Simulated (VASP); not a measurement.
# CeTiGe3 (P6_3/mmc) in VASP: single point with BLYP

Aim: the single point of CeTiGe3 with BLYP.

Everything below comes from runs of VASP 6.6.1. Logs are shortened: lines on timing, memory, paths and dates and some standing lists are left out, and cuts for length are marked.

## Step 1: The cell of the first run

The structure is hexagonal, space group P6_3/mmc (No. 194). The conventional cell has a = 6.381 Å, b = 6.381 Å, c = 6.008 Å, α = 90.00°, β = 90.00°, γ = 120.00°. Within 4.2 Å of Ce (site symmetry -6m2) lie 12 Ge at 3.21 to 3.36 Å and 6 Ti at 3.98 Å. Ti (site symmetry -3m) has 6 Ge at 2.64 Å and 2 Ti at 3.00 Å within 3.5 Å. Within 3.5 Å of Ge (site symmetry mm2) lie 2 Ge at 2.62 Å and 2 Ti at 2.64 Å and 4 Ce at 3.21 to 3.36 Å.

## Step 2: Single point, BLYP, collinear spin, ferromagnetic start

INCAR

```
PREC = Accurate
ENCUT = 520
EDIFF = 1E-7
ISMEAR = 0
SIGMA = 0.1
LREAL = False
LASPH = True
NELM = 150
ALGO = Normal
ISIF = 2
LWAVE = False
LCHARG = False
ISPIN = 2
MAGMOM = 1 1 0 0 0 0 0 0 0 0
LORBIT = 11
LMAXMIX = 6
GGA = B5
ALDAX = 1.0
AGGAX = 1.0
AGGAC = 1.0
ALDAC = 0.0
NBANDS = 81
KPAR = 4
```

KPOINTS

```
Automatic mesh
0
Gamma
  6 6 6
```

POSCAR

```
CeTiGe3
1.0
    6.3806885582      0.0000000000      0.0000000000
   -3.1903442791      5.5258383850      0.0000000000
    0.0000000000      0.0000000000      6.0080004191
Ce Ti Ge
2 2 6
Direct
    0.3333333333      0.6666666667      0.2500000000
    0.6666666667      0.3333333333      0.7500000000
    0.0000000000      0.0000000000      0.5000000000
    0.0000000000      0.0000000000      0.0000000000
    0.1964575210      0.3929150419      0.7500000000
    0.8035424790      0.6070849581      0.2500000000
    0.6070849581      0.8035424790      0.7500000000
    0.3929150419      0.1964575210      0.2500000000
    0.1964575210      0.8035424790      0.7500000000
    0.8035424790      0.1964575210      0.2500000000
```

Potentials or basis: VASP PAW PBE potentials, release 64 (Ce, Ti_sv, Ge_d).

Command:

```console
cat potpaw_PBE.64/Ce/POTCAR potpaw_PBE.64/Ti_sv/POTCAR potpaw_PBE.64/Ge_d/POTCAR > POTCAR
mpirun -np 4 vasp_std > vasp.out
```

OUTCAR:

```text
PREC = Accurate
   ENCUT = 520
   EDIFF = 1E-7
   ISMEAR = 0
   LREAL = False
   LASPH = True
   NELM = 150
   ISIF = 2
   ISPIN = 2
   LORBIT = 11
   GGA = B5

 ion  position               nearest neighbor table
   1  0.333  0.667  0.250-
   2  0.667  0.333  0.750-
   3  0.000  0.000  0.500-   5 2.64   6 2.64   7 2.64   8 2.64   9 2.64  10 2.64
   4  0.000  0.000  0.000-   5 2.64   6 2.64   7 2.64   8 2.64   9 2.64  10 2.64
   5  0.196  0.393  0.750-   7 2.62   9 2.62   3 2.64   4 2.64
   6  0.804  0.607  0.250-   8 2.62  10 2.62   3 2.64   4 2.64
   7  0.607  0.804  0.750-   5 2.62   9 2.62   3 2.64   4 2.64
   8  0.393  0.196  0.250-   6 2.62  10 2.62   3 2.64   4 2.64
   9  0.196  0.804  0.750-   5 2.62   7 2.62   3 2.64   4 2.64
  10  0.804  0.196  0.250-   6 2.62   8 2.62   3 2.64   4 2.64

  LATTYP: Found a hexagonal cell.
 ALAT       =     6.3806885582
 C/A-ratio  =     0.9415912349

  Lattice vectors:

 A1 = (   6.3806885582,   0.0000000000,   0.0000000000)
 A2 = (  -3.1903442791,   5.5258383850,   0.0000000000)
 A3 = (   0.0000000000,   0.0000000000,   6.0080004191)

Analysis of symmetry for initial positions (statically):
=====================================================================
 Subroutine PRICEL returns:
 Original cell was already a primitive cell.

 Routine SETGRP: Setting up the symmetry group for a
 hexagonal supercell.

 Subroutine GETGRP returns: Found 24 space group operations
 (whereof 12 operations were pure point group operations)
 out of a pool of 24 trial point group operations.

The static configuration has the point symmetry D_3d.
 The point group associated with its full space group is D_6h.

Analysis of symmetry for dynamics (positions and initial velocities):
=====================================================================
 Subroutine PRICEL returns:
 Original cell was already a primitive cell.

 Routine SETGRP: Setting up the symmetry group for a
 hexagonal supercell.

 Subroutine GETGRP returns: Found 24 space group operations
 (whereof 12 operations were pure point group operations)
 out of a pool of 24 trial point group operations.

The dynamic configuration has the point symmetry D_3d.
 The point group associated with its full space group is D_6h.

Analysis of structural, dynamic, and magnetic symmetry:
=====================================================================
 Subroutine PRICEL returns:
 Original cell was already a primitive cell.

 Routine SETGRP: Setting up the symmetry group for a
 hexagonal supercell.

 Subroutine GETGRP returns: Found 24 space group operations
 (whereof 12 operations were pure point group operations)
 out of a pool of 24 trial point group operations.

The overall configuration has the point symmetry D_3d.
 The point group associated with its full space group is D_6h.

 Subroutine INISYM returns: Found 24 space group operations
 (whereof 12 operations are pure point group operations),
 and found     1 'primitive' translations

----------------------------------------------------------------------------------------

                                     Primitive cell

  volume of cell :     211.8340

  direct lattice vectors                    reciprocal lattice vectors
     6.380688558  0.000000000  0.000000000     0.156722898  0.090484007  0.000000000
    -3.190344279  5.525838385  0.000000000     0.000000000  0.180968014  0.000000000
     0.000000000  0.000000000  6.008000419     0.000000000  0.000000000  0.166444729

  length of vectors
     6.380688558  6.380688558  6.008000419     0.180968014  0.180968014  0.166444729

  position of ions in fractional coordinates (direct lattice)
     0.333333333  0.666666667  0.250000000
     0.666666667  0.333333333  0.750000000
     0.000000000  0.000000000  0.500000000
     0.000000000  0.000000000  0.000000000
     0.196457521  0.392915042  0.750000000
     0.803542479  0.607084958  0.250000000
     0.607084958  0.803542479  0.750000000
     0.392915042  0.196457521  0.250000000
     0.196457521  0.803542479  0.750000000
     0.803542479  0.196457521  0.250000000

  ion indices of the primitive-cell ions
   primitive index   ion index
                 1           1
                 2           2
                 3           3
                 4           4
[... 77 lines left out ...]
   NELM   =    150;   NELMIN=  2; NELMDL= -5     # of ELM steps
   EDIFF  = 0.1E-06   stopping-criterion for ELM
   LREAL  =      F    real-space projection
   EDIFFG = 0.1E-05   stopping-criterion for IOM
   NSW    =      0    number of steps for IOM
   IBRION =     -1    ionic relax: 0-MD 1-quasi-New 2-CG
   NFREE  =      0    steps in history (QN), initial steepest desc. (CG)
   ISIF   =      2    stress and relaxation
   ISYM   =      2    0-nonsym 1-usesym 2-fastsym
   POTIM  = 0.5000    time-step for ionic-motion
   TEBEG  =    0.0;   TEEND  =   0.0 temperature during run
   PSTRESS=    0.0 pullay stress
   NELECT =     132.0000    total number of electrons
   NUPDOWN=      -1.0000    fix difference up-down
   EMIN   =  10.00;   EMAX   =-10.00  energy-range for DOS
   EFERMI =   0.00;   METHOD = LEGACY
   ISMEAR =     0;   SIGMA  =   0.10  broadening in eV -4-tet -1-fermi 0-gaus
   EFERMI_NEDOS =   21; number of points for ismear=-14 and -15
   IALGO  =     38    algorithm
   IMIX   =      4    mixing-type and parameters
     AMIX     =   0.40;   BMIX     =  1.00
     AMIX_MAG =   1.60;   BMIX_MAG =  1.00
  volume/ion in A,a.u.               =      21.18       142.95
  Fermi-wavevector in a.u.,A,eV,Ry     =   1.398302  2.642407 26.602763  1.955248
  Thomas-Fermi vector in A             =   2.521473
   LORBIT       =     11    0 simple, 1 ext, 2 COOP (PROOUT), +10 PAW based schemes
   GGA     = B5    functional components
   LHFCALC =     F    Hartree Fock is set to
   AEXX    =    0.0000 exact exchange contribution
   IVDW    =     0    specifies the selected vdW correction
   LEPSILON=     F    determine dielectric tensor
   LRPA    =     F    only Hartree local field effects (RPA)
 spin polarized calculation
 Gauss-broadening in eV      SIGMA  =   0.10
  energy-cutoff  :      520.00
  volume of cell :      211.83
 maximum number of plane-waves:      5741
 NGX is ok and might be reduce to    48
   NGX = 23   NGY = 23   NGZ = 23

 number of electron     132.0000004 magnetization       1.6321130

 Free energy of the ion-electron system (eV)
  ---------------------------------------------------
  ext. energy  EPLUGINS =         0.00000000
  ---------------------------------------------------
  free energy    TOTEN  =       -51.78385233 eV

  energy without entropy =      -51.70643141  energy(sigma->0) =      -51.74514187

 E-fermi :   7.6784     XC(G=0): -10.3781

 val. band max:        7.6771650942   @ k =   0.0000   0.0000   0.1667
 cond. band min:       7.6833596104   @ k =   0.1667   0.0000   0.0000
 fundamental gap:      0.0061945162
 Fermi energy:         7.6783543642

 spin component 1

 k-point     1 :       0.0000    0.0000    0.0000
  band No.  band energies     occupation
      1     -49.0855      1.00000
      2     -49.0565      1.00000
      3     -27.2054      1.00000
      4     -27.1976      1.00000
      5     -25.6099      1.00000
      6     -25.5615      1.00000
[... 1933 lines left out ...]
     77       8.1700      0.00000
     78       8.1700      0.00000

 [... further k-points ...]

 spin component 2

 k-point     1 :       0.0000    0.0000    0.0000
  band No.  band energies     occupation
      1     -49.1049      1.00000
      2     -49.0759      1.00000
      3     -26.8538      1.00000
      4     -26.8457      1.00000
      5     -25.6235      1.00000
      6     -25.5835      1.00000
[... 1933 lines left out ...]
     77       8.4674      0.00000
     78       8.4674      0.00000

 [... further k-points ...]

 [bands above 78 left out]

------------------------ aborting loop because EDIFF is reached ----------------------------------------

  FORCE on cell =-STRESS in cart. coord.  units (eV):
  Direction    XX          YY          ZZ          XY          YZ          ZX
  --------------------------------------------------------------------------------------
  -------------------------------------------------------------------------------------
  Total        0.1614776      0.1614776      0.1175125      0.0000000     -0.0000000      0.0000000
  in kB        1.2213134      1.2213134      0.8887899      0.0000000     -0.0000000      0.0000000
  external PRESSURE =       1.1104722 kB  Pullay stress =       0.0000000 kB

 VOLUME and BASIS-vectors are now :
 -----------------------------------------------------------------------------
  energy-cutoff  :      520.00
  volume of cell :      211.83
      direct lattice vectors                 reciprocal lattice vectors
     6.380688558  0.000000000  0.000000000     0.156722898  0.090484007  0.000000000
    -3.190344279  5.525838385  0.000000000     0.000000000  0.180968014  0.000000000
     0.000000000  0.000000000  6.008000419     0.000000000  0.000000000  0.166444729

 POSITION                                       TOTAL-FORCE (eV/Angst)
 -----------------------------------------------------------------------------------
     -0.00000      3.68389      1.50200         0.000000     -0.000000      0.000000
      3.19034      1.84195      4.50600        -0.000000     -0.000000      0.000000
      0.00000      0.00000      3.00400         0.000000     -0.000000      0.000000
      0.00000      0.00000      0.00000        -0.000000     -0.000000      0.000000
      0.00000      2.17119      4.50600         0.000000     -0.002138     -0.000000
      3.19034      3.35465      1.50200        -0.000000      0.002138      0.000000
      1.31004      4.44025      4.50600         0.001851      0.001069      0.000000
      1.88030      1.08559      1.50200        -0.001851     -0.001069     -0.000000
     -1.31004      4.44025      4.50600        -0.001851      0.001069      0.000000
      4.50039      1.08559      1.50200         0.001851     -0.001069     -0.000000
 -----------------------------------------------------------------------------------
    total drift:                                0.000000     -0.000000      0.000000

  FREE ENERGIE OF THE ION-ELECTRON SYSTEM (eV)
  ---------------------------------------------------
  free  energy   TOTEN  =       -51.7838523263 eV

  energy  without entropy=      -51.7064314128  energy(sigma->0) =      -51.74514187

 total charge

# of ion       s       p       d       f       tot
--------------------------------------------------
    1        2.048   5.690   0.726   1.147   9.611
    2        2.048   5.690   0.726   1.147   9.611
    3        2.166   6.113   2.011   0.000  10.291
    4        2.166   6.113   2.011   0.000  10.291
    5        1.161   1.231  10.011   0.000  12.403
    6        1.161   1.231  10.011   0.000  12.403
    7        1.161   1.231  10.011   0.000  12.403
    8        1.161   1.231  10.011   0.000  12.403
    9        1.161   1.231  10.011   0.000  12.403
   10        1.161   1.231  10.011   0.000  12.403
--------------------------------------------------
tot         15.397  30.990  65.539   2.294 114.220

 magnetization (x)

# of ion       s       p       d       f       tot
--------------------------------------------------
    1       -0.002  -0.003   0.020   0.754   0.769
    2       -0.002  -0.003   0.020   0.754   0.769
    3       -0.000  -0.001  -0.021   0.000  -0.022
    4       -0.000  -0.001  -0.021   0.000  -0.022
    5       -0.000   0.001   0.001   0.000   0.001
    6       -0.000   0.001   0.001   0.000   0.001
    7       -0.000   0.001   0.001   0.000   0.001
    8       -0.000   0.001   0.001   0.000   0.001
    9       -0.000   0.001   0.001   0.000   0.001
   10       -0.000   0.001   0.001   0.000   0.001
--------------------------------------------------
tot         -0.007  -0.002   0.002   1.508   1.501
```

It took 6.5 min on 4 MPI ranks of Intel Xeon 6975P-C (Granite Rapids), shared host; peak memory 0.9 GiB.

What came out:

- Free energy: -51.7839 eV
- Pressure: 0.1 GPa
- Net moment: 1.63 μB per cell
- Site moments: Ce +0.77; Ti -0.02; Ge +0.00 μB
- Valence electrons inside the program's atomic spheres: Ce 9.61; Ti 10.29; Ge 12.40

Forces on the atoms (eV/Å):
```
Ce   0.000  0.000  0.000
Ce   0.000  0.000  0.000
Ti   0.000  0.000  0.000
Ti   0.000  0.000  0.000
Ge   0.000 -0.002  0.000
Ge   0.000  0.002  0.000
Ge   0.002  0.001  0.000
Ge  -0.002 -0.001  0.000
Ge  -0.002  0.001  0.000
Ge   0.002 -0.001  0.000
```

Caveat: the magnetic or orbital state may not be the lowest; the PAW data sets were made with another functional, which shifts forces and pressure a little; spin-orbit coupling is left out, which moves the levels of the heavy elements; without U or exact exchange the f levels are misplaced, which can shift volumes. The state reached can hang on the start; a lower one may exist.
